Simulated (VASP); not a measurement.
# Bi2Se3 (Paraguanajuatite): what each functional gives, and what it costs, part 2 of 5

How does the gap of Bi2Se3 (Paraguanajuatite) depend on the functional? LASPH is on for some levels and off for others; the table marks which. The start is a cell from a database of measured crystal structures.

VASP 6.6.1, plane waves and PAW; the level of theory is named at each step.

Still holding for the runs below: Spin-orbit coupling is off here; with elements this heavy it splits and shifts levels by tenths of an eV or more.

So far, least gap on mesh and path (eV): step 2 (bands, level LDA) 0.104.

## 3. Bands with PBEsol

This step: PBEsol; plane waves and PAW (Bi_d, Se) (VASP 6.6.1).

PBEsol restores the gradient expansion of exchange and is tuned for the cells of solids.

INCAR reads:

```
SYSTEM = Bi2Se3
PREC = Accurate
ENCUT = 400
EDIFF = 1E-06
NELM = 100
ISMEAR = 0
SIGMA = 0.02
LREAL = .FALSE.
ALGO = Normal
GGA = PS
NBANDS = 39
LORBIT = 11
LWAVE = .FALSE.
LCHARG = .FALSE.
KPAR = 8
```

POSCAR reads:

```
Bi2Se3
1.0
    2.0715000000      1.1959810826      9.5453333333
   -2.0715000000      1.1959810826      9.5453333333
    0.0000000000     -2.3919621653      9.5453333333
Bi Se
2 3
Direct
    0.4008000000      0.4008000000      0.4008000000
    0.5992000000      0.5992000000      0.5992000000
    0.0000000000      0.0000000000      0.0000000000
    0.2117000000      0.2117000000      0.2117000000
    0.7883000000      0.7883000000      0.7883000000
```

KPOINTS reads:

```
Automatic mesh
0
Gamma
4 4 4
0 0 0
```

KPOINTS_OPT reads:

```
Line mode
16
Line-mode
Reciprocal
  0.00000000   0.00000000   0.00000000 GAMMA
  0.50000000   0.00000000   0.00000000 L

  0.50000000   0.00000000   0.00000000 L
  0.50000000   0.17713253  -0.17713253 B1

  0.82286747   0.50000000   0.17713253 B
  0.50000000   0.50000000   0.50000000 Z

  0.50000000   0.50000000   0.50000000 Z
  0.00000000   0.00000000   0.00000000 GAMMA

  0.00000000   0.00000000   0.00000000 GAMMA
  0.33856627   0.00000000  -0.33856627 X

  0.66143373   0.33856627   0.00000000 Q
  0.50000000   0.50000000   0.00000000 F

  0.50000000   0.50000000   0.00000000 F
  0.66143373   0.66143373   0.17713253 P1

  0.66143373   0.66143373   0.17713253 P1
  0.50000000   0.50000000   0.50000000 Z

  0.50000000   0.00000000   0.00000000 L
  0.82286747   0.33856627   0.33856627 P
```

The projector-augmented-wave data sets are Bi_d and Se (PBE family, release 64).

On the command line:

```console
mpirun -np 8 vasp_std
```

The log of the run:

```text
[banner, memory and clock lines left out]
running    8 mpi-ranks, on    1 nodes
 distrk:  each k-point on    1 cores,    8 groups
 distr:  one band on    1 cores,    1 groups

 POSCAR found type information on POSCAR BiSe
 POSCAR found :  2 types and       5 ions
 [... a notice as in an earlier step ...]

 [... a notice as in an earlier step ...]

 LDA part: xc-table for (Slater+PW92), standard interpolation
 POSCAR, INCAR and KPOINTS ok, starting setup
 FFT: planning ... GRIDC
 FFT: planning ... GRID_SOFT
 FFT: planning ... GRID
 WAVECAR not read
 entering main loop
       N       E                     dE             d eps       ncg     rms          rms(c)
DAV:   1     0.425068890029E+03    0.42507E+03   -0.19107E+04  1014   0.106E+03
DAV:   2     0.270188639568E+02   -0.39805E+03   -0.37426E+03  1069   0.314E+02
DAV:   3    -0.207626670000E+02   -0.47782E+02   -0.46277E+02  1213   0.121E+02
DAV:   4    -0.227199078470E+02   -0.19572E+01   -0.19449E+01  1189   0.270E+01
DAV:   5    -0.227927169718E+02   -0.72809E-01   -0.72798E-01  1416   0.501E+00    0.507E+00
DAV:   6    -0.220684583122E+02    0.72426E+00   -0.70136E-01  1438   0.583E+00    0.313E+00
DAV:   7    -0.220611188393E+02    0.73395E-02   -0.26884E-01  1170   0.193E+00    0.162E+00
DAV:   8    -0.220614062015E+02   -0.28736E-03   -0.34735E-02  1293   0.812E-01    0.490E-01
DAV:   9    -0.220612176532E+02    0.18855E-03   -0.19890E-03  1298   0.291E-01    0.102E-01
DAV:  10    -0.220612729240E+02   -0.55271E-04   -0.47519E-04  1214   0.974E-02    0.458E-02
DAV:  11    -0.220612918794E+02   -0.18955E-04   -0.56087E-05  1256   0.413E-02    0.208E-02
DAV:  12    -0.220612993364E+02   -0.74569E-05   -0.20398E-05  1078   0.200E-02    0.552E-03
DAV:  13    -0.220612994080E+02   -0.71665E-07   -0.12796E-06   929   0.663E-03
   1 F= -.22061299E+02 E0= -.22061299E+02  d E =-.302506E-09
 Start KPOINTS_OPT (optional k-point list driver)
k-point batch [1-13\144]
       N       E                     dE             ncg
DAV:   1     0.858923068854E+03   -0.50546E+04     1014
DAV:   2    -0.434104271865E+04   -0.52000E+04     1036
DAV:   3    -0.498979999654E+04   -0.64876E+03     1247
DAV:   4    -0.501685569287E+04   -0.27056E+02     1204
DAV:   5    -0.501780349734E+04   -0.94780E+00     1376
DAV:   6    -0.501782007334E+04   -0.16576E-01     1364
DAV:   7    -0.501782039640E+04   -0.32306E-03     1407
DAV:   8    -0.501782040162E+04   -0.52155E-05     1308
DAV:   9    -0.501782040175E+04   -0.12834E-06      690
[...]
k-point batch [144-144\144]
       N       E                     dE             ncg
DAV:   1     0.151427672779E+05   -0.12525E+04       78
DAV:   2     0.147522389616E+05   -0.39053E+03       78
DAV:   3     0.147065654606E+05   -0.45674E+02      100
DAV:   4     0.147048060836E+05   -0.17594E+01       92
DAV:   5     0.147047330297E+05   -0.73054E-01      116
DAV:   6     0.147047316179E+05   -0.14118E-02      100
DAV:   7     0.147047315934E+05   -0.24538E-04      116
DAV:   8     0.147047315928E+05   -0.54700E-06      100
```

Elapsed: 2.1 min, on 8 MPI ranks of Intel Xeon 6975P-C (Granite Rapids), shared host; peak memory 4.3 GiB; 17 min of CPU time.

From OUTCAR (step 3):

```text
The static configuration has the point symmetry D_3d.

 Found     13 irreducible k-points:

   NELECT =      48.0000    total number of electrons

 E-fermi :   4.8912

 k-point     1 :       0.0000    0.0000    0.0000
  band No.  band energies     occupation
    ...
     20       2.9561      2.00000
     21       2.9561      2.00000
     22       3.6270      2.00000
     23       3.6270      2.00000
     24       4.8165      2.00000
     25       4.9660      0.00000
     26       6.1843      0.00000
     27       6.1843      0.00000
     28       6.8995      0.00000
     29       7.5158      0.00000
    ...

 k-point     2 :       0.2500    0.0000   -0.0000
  band No.  band energies     occupation
    ...
     20       2.4432      2.00000
     21       2.9512      2.00000
     22       3.5897      2.00000
     23       3.6711      2.00000
     24       4.2946      2.00000
     25       5.9683      0.00000
     26       6.7278      0.00000
     27       6.9825      0.00000
     28       7.5553      0.00000
     29       7.9704      0.00000
    ...

  Total       -0.3510642     -0.3510642     -0.4801606      0.0000000      0.0000000      0.0000000
  in kB       -3.9641080     -3.9641080     -5.4218248      0.0000000      0.0000000      0.0000000
  external PRESSURE =      -4.4500136 kB  Pullay stress =       0.0000000 kB

 POSITION                                       TOTAL-FORCE (eV/Angst)
 -----------------------------------------------------------------------------------
      0.00000     -0.00000     11.47731         0.000000      0.000000     -0.195538
      0.00000     -0.00000     17.15869         0.000000     -0.000000      0.195538
      0.00000      0.00000      0.00000         0.000000     -0.000000     -0.000000
      0.00000     -0.00000      6.06224         0.000000      0.000000     -0.067719
      0.00000     -0.00000     22.57376         0.000000     -0.000000      0.067719
 -----------------------------------------------------------------------------------
    total drift:                               -0.000000     -0.000000      0.000000

  FREE ENERGIE OF THE ION-ELECTRON SYSTEM (eV)
  ---------------------------------------------------
  free  energy   TOTEN  =       -22.0612994080 eV

  energy  without entropy=      -22.0612994077  energy(sigma->0) =      -22.06129941

 total charge
# of ion       s       p       d       tot
------------------------------------------
    1        1.608   1.072   9.963  12.642
    2        1.608   1.072   9.963  12.642
    3        1.474   2.304   0.021   3.799
    4        1.493   2.250   0.023   3.767
    5        1.493   2.250   0.023   3.767
--------------------------------------------------
tot          7.677   8.949  19.993  36.618

[... 8 parts as in an earlier step ...]

[... 5 further parts left out ...]
```

The PAW data sets were made with PBE, which is usual practice but a small mismatch for other functionals.

This step gave:

```
free energy (TOTEN)               : -22.06 eV
Fermi energy                      : 4.891 eV
pressure                          : -0.4450 GPa
least gap on mesh and path        : 0.1494 eV
least direct gap on mesh and path : 0.1495 eV
```

The electronic bands at the labelled points (eV, zero at the valence-band top; v1 is the highest filled band, c1 the lowest empty one):

```csv
point,v4,v3,v2,v1,c1,c2,c3,c4
Γ,-1.86,-1.19,-1.19,0.00,0.15,1.37,1.37,2.08
0.47 of the way,-1.74,-1.24,-1.13,-0.52,1.20,1.84,2.18,2.64
L,-3.02,-2.16,-1.22,-0.56,0.78,1.90,2.91,3.13
0.47 of the way,-2.46,-2.11,-1.74,-1.26,2.13,2.48,3.16,3.30
B1,-2.66,-1.89,-1.06,-0.69,1.61,2.20,2.84,3.77
jump to B,-2.66,-1.89,-1.06,-0.69,1.61,2.20,2.84,3.77
0.53 of the way,-1.80,-1.68,-1.12,-0.96,1.76,2.28,2.28,2.70
Z,-1.58,-1.36,-1.36,-0.46,0.58,1.68,1.68,2.02
0.53 of the way,-1.74,-1.25,-1.25,-0.27,0.41,1.49,1.49,2.06
Γ,-1.86,-1.19,-1.19,0.00,0.15,1.37,1.37,2.08
0.47 of the way,-2.50,-1.04,-0.60,-0.58,1.22,1.56,2.05,3.06
X,-3.01,-1.74,-1.23,-0.68,1.62,2.48,2.58,4.02
jump to Q,-3.01,-1.74,-1.23,-0.68,1.62,2.48,2.58,4.02
0.47 of the way,-3.16,-1.24,-0.75,-0.52,1.28,1.52,2.15,3.89
F,-1.91,-1.90,-1.62,-1.00,1.29,1.91,2.58,2.96
0.53 of the way,-2.19,-1.61,-1.58,-1.06,1.29,1.93,2.50,2.94
P1,-2.42,-1.50,-1.40,-1.15,1.26,2.00,2.34,2.93
0.47 of the way,-2.21,-1.46,-1.20,-0.47,1.04,1.94,2.44,2.85
Z,-1.58,-1.36,-1.36,-0.46,0.58,1.68,1.68,2.02
jump to L,-3.02,-2.16,-1.22,-0.56,0.78,1.90,2.91,3.13
0.47 of the way,-2.86,-1.84,-1.29,-0.78,0.97,2.01,2.60,2.98
P,-2.42,-1.50,-1.40,-1.15,1.26,2.00,2.34,2.93
```

Of the projections kept (Bi, Se), the largest for each band there; the rest of the weight can lie on other orbitals:

```csv
point,v4,v3,v2,v1,c1,c2,c3,c4
Γ,Se 0.72,Se 0.94,Se 0.94,Se 0.82,Bi 0.72,Bi 0.78,Bi 0.78,Bi 0.59
L,Se 0.69,Se 0.87,Se 0.94,Se 0.80,Bi 0.64,Bi 0.65,Se 0.60,Se 0.57
B1,Se 0.61,Se 0.87,Se 0.88,Se 0.80,Bi 0.52,Bi 0.60,Se 0.54,Bi 0.50
B,Se 0.61,Se 0.87,Se 0.88,Se 0.80,Bi 0.52,Bi 0.60,Se 0.54,Bi 0.50
Z,Se 0.66,Se 0.95,Se 0.95,Se 0.63,Se 0.58,Bi 0.71,Bi 0.71,Bi 0.64
Γ,Se 0.72,Se 0.94,Se 0.94,Se 0.82,Bi 0.72,Bi 0.78,Bi 0.78,Bi 0.59
```

Force by atom:

```csv
atom,x (eV/Å),y (eV/Å),z (eV/Å),size
Bi1,0.000,0.000,-0.196,0.196
Bi2,0.000,0.000,0.196,0.196
Se3,0.000,0.000,0.000,0.000
Se4,0.000,0.000,-0.068,0.068
Se5,0.000,0.000,0.068,0.068
```

The gap is 0.15 eV, direct at Γ. Against LDA that is +0.05 eV; the cost is about the same.

## 4. Bands with PBE

This step: PBE; plane waves and PAW (Bi_d, Se) (VASP 6.6.1).

PBE, the usual starting point, adds the gradient of the density.

INCAR: that of step 3 with these lines changed.

```diff
@@ -9,3 +9,3 @@
 ALGO = Normal
-GGA = PS
+GGA = PE
 NBANDS = 39
```

POSCAR is that of step 3.

KPOINTS is that of step 3.

KPOINTS_OPT is that of step 3.

On the command line:

```console
mpirun -np 8 vasp_std
```

The log of the run:

```text
[banner, memory and clock lines left out]
running    8 mpi-ranks, on    1 nodes
[...]
[... a notice as in an earlier step ...]

 LDA part: xc-table for (Slater+PW92), standard interpolation
 POSCAR, INCAR and KPOINTS ok, starting setup
[...]
entering main loop
       N       E                     dE             d eps       ncg     rms          rms(c)
DAV:   1     0.427734058118E+03    0.42773E+03   -0.19138E+04  1014   0.106E+03
DAV:   2     0.290348103977E+02   -0.39870E+03   -0.37488E+03  1069   0.314E+02
DAV:   3    -0.189294757761E+02   -0.47964E+02   -0.46482E+02  1213   0.121E+02
DAV:   4    -0.208820060211E+02   -0.19525E+01   -0.19406E+01  1189   0.270E+01
[...]
DAV:  11    -0.201681047828E+02   -0.51343E-04   -0.87084E-05  1216   0.528E-02    0.258E-02
DAV:  12    -0.201681308575E+02   -0.26075E-04   -0.40137E-05  1183   0.271E-02    0.602E-03
DAV:  13    -0.201681317185E+02   -0.86098E-06   -0.24231E-06  1104   0.103E-02
   1 F= -.20168132E+02 E0= -.20168132E+02  d E =-.355529E-14
 Start KPOINTS_OPT (optional k-point list driver)
k-point batch [1-13\144]
       N       E                     dE             ncg
DAV:   1     0.937086770606E+03   -0.49764E+04     1014
DAV:   2    -0.427199609162E+04   -0.52091E+04     1036
DAV:   3    -0.492277081774E+04   -0.65077E+03     1232
DAV:   4    -0.494976847034E+04   -0.26998E+02     1204
DAV:   5    -0.495070637307E+04   -0.93790E+00     1399
DAV:   6    -0.495072139513E+04   -0.15022E-01     1380
DAV:   7    -0.495072171233E+04   -0.31720E-03     1399
DAV:   8    -0.495072171752E+04   -0.51882E-05     1308
DAV:   9    -0.495072171763E+04   -0.11442E-06      718
[...]
k-point batch [144-144\144]
       N       E                     dE             ncg
DAV:   1     0.151488970204E+05   -0.12463E+04       78
DAV:   2     0.147577028681E+05   -0.39119E+03       78
DAV:   3     0.147118567745E+05   -0.45846E+02      100
DAV:   4     0.147101064463E+05   -0.17503E+01       92
DAV:   5     0.147100345003E+05   -0.71946E-01      116
DAV:   6     0.147100330894E+05   -0.14109E-02      100
DAV:   7     0.147100330652E+05   -0.24207E-04      116
DAV:   8     0.147100330647E+05   -0.56158E-06      100
```

The job ended after 2.1 min (8 MPI ranks; peak memory 4.3 GiB; 17 min of CPU time).

OUTCAR, selected parts (step 4):

```text
  Total        2.1665532      2.1665532      2.0490035      0.0000000     -0.0000000      0.0000000
  in kB       24.4640497     24.4640497     23.1367142      0.0000000     -0.0000000      0.0000000
  external PRESSURE =      24.0216046 kB  Pullay stress =       0.0000000 kB

 POSITION                                       TOTAL-FORCE (eV/Angst)
 -----------------------------------------------------------------------------------
      0.00000     -0.00000     11.47731         0.000000      0.000000     -0.195798
      0.00000     -0.00000     17.15869         0.000000     -0.000000      0.195798
      0.00000      0.00000      0.00000         0.000000      0.000000      0.000000
      0.00000     -0.00000      6.06224         0.000000      0.000000     -0.159873
      0.00000     -0.00000     22.57376         0.000000     -0.000000      0.159873
 -----------------------------------------------------------------------------------
    total drift:                               -0.000000     -0.000000      0.000000

  FREE ENERGIE OF THE ION-ELECTRON SYSTEM (eV)
  ---------------------------------------------------
  free  energy   TOTEN  =       -20.1681317185 eV

  energy  without entropy=      -20.1681317185  energy(sigma->0) =      -20.16813172

[... 2 parts as in an earlier step ...]

[... 1 further part left out ...]
[key lines of the parts left out:]
E-fermi :   5.0606
```

At this level the cell is under a pressure of 2.4 GPa, so at these settings it is away from equilibrium.

Electronic bands along the path, in eV, zero at the valence-band top; v1 is the highest filled band, c1 the lowest empty one:

```csv
point,v4,v3,v2,v1,c1,c2,c3,c4
Γ,-1.87,-1.20,-1.20,0.00,0.23,1.40,1.40,2.13
0.47 of the way,-1.72,-1.25,-1.13,-0.53,1.25,1.88,2.20,2.67
L,-2.99,-2.15,-1.23,-0.56,0.84,1.93,2.96,3.15
0.47 of the way,-2.45,-2.10,-1.74,-1.25,2.16,2.51,3.17,3.34
B1,-2.65,-1.88,-1.07,-0.70,1.66,2.24,2.86,3.79
jump to B,-2.65,-1.88,-1.07,-0.70,1.66,2.24,2.86,3.79
0.53 of the way,-1.81,-1.68,-1.12,-0.95,1.79,2.31,2.32,2.72
Z,-1.55,-1.37,-1.37,-0.44,0.63,1.71,1.71,2.07
0.53 of the way,-1.74,-1.27,-1.27,-0.25,0.46,1.52,1.52,2.10
Γ,-1.87,-1.20,-1.20,0.00,0.23,1.40,1.40,2.13
0.47 of the way,-2.49,-1.05,-0.61,-0.58,1.27,1.60,2.08,3.08
X,-3.00,-1.74,-1.22,-0.68,1.67,2.52,2.60,4.04
jump to Q,-3.00,-1.74,-1.22,-0.68,1.67,2.52,2.60,4.04
0.47 of the way,-3.14,-1.25,-0.76,-0.52,1.33,1.57,2.19,3.93
F,-1.89,-1.88,-1.63,-1.00,1.34,1.96,2.60,3.00
0.53 of the way,-2.17,-1.60,-1.59,-1.05,1.35,1.97,2.51,2.99
P1,-2.40,-1.51,-1.40,-1.13,1.31,2.04,2.36,2.98
0.47 of the way,-2.19,-1.45,-1.22,-0.47,1.09,1.97,2.48,2.89
Z,-1.55,-1.37,-1.37,-0.44,0.63,1.71,1.71,2.07
jump to L,-2.99,-2.15,-1.23,-0.56,0.84,1.93,2.96,3.15
0.47 of the way,-2.83,-1.83,-1.31,-0.77,1.03,2.04,2.63,3.04
P,-2.40,-1.51,-1.40,-1.13,1.31,2.04,2.36,2.98
```

Of the projections kept (Bi, Se), the largest for each band there; the rest of the weight can lie on other orbitals:

```csv
point,v4,v3,v2,v1,c1,c2,c3,c4
Γ,Se 0.73,Se 0.94,Se 0.94,Se 0.82,Bi 0.72,Bi 0.79,Bi 0.79,Bi 0.59
L,Se 0.69,Se 0.87,Se 0.94,Se 0.80,Bi 0.64,Bi 0.66,Se 0.59,Se 0.57
B1,Se 0.61,Se 0.87,Se 0.88,Se 0.80,Bi 0.53,Bi 0.60,Se 0.54,Bi 0.50
B,Se 0.61,Se 0.87,Se 0.88,Se 0.80,Bi 0.53,Bi 0.60,Se 0.54,Bi 0.50
Z,Se 0.66,Se 0.95,Se 0.95,Se 0.65,Se 0.56,Bi 0.72,Bi 0.72,Bi 0.64
Γ,Se 0.73,Se 0.94,Se 0.94,Se 0.82,Bi 0.72,Bi 0.79,Bi 0.79,Bi 0.59
```

The gap is 0.23 eV, direct at Γ. Against LDA that is +0.12 eV; the cost is about the same.

(Part 2 of 5 ends here.)

[Lines on the potential files, build, host, timing and source positions are cut from VASP's logs without a mark.]

[Logs are printed without paths, hosts, clocks, repeated set-up lines and the standing remarks that a program may print on its own settings, such as how far it seeks lower states.]

[Hosts, paths, dates, database ids (printed as entryN), source tags and the programs' standing remarks are cut or masked in the printed files.]

[A measured line is paired with the nearest computed mode of its activity, which favours agreement.]

[In band tables of VASP the shares of atoms and orbitals are scaled to a sum of 1 inside the atoms' spheres.]
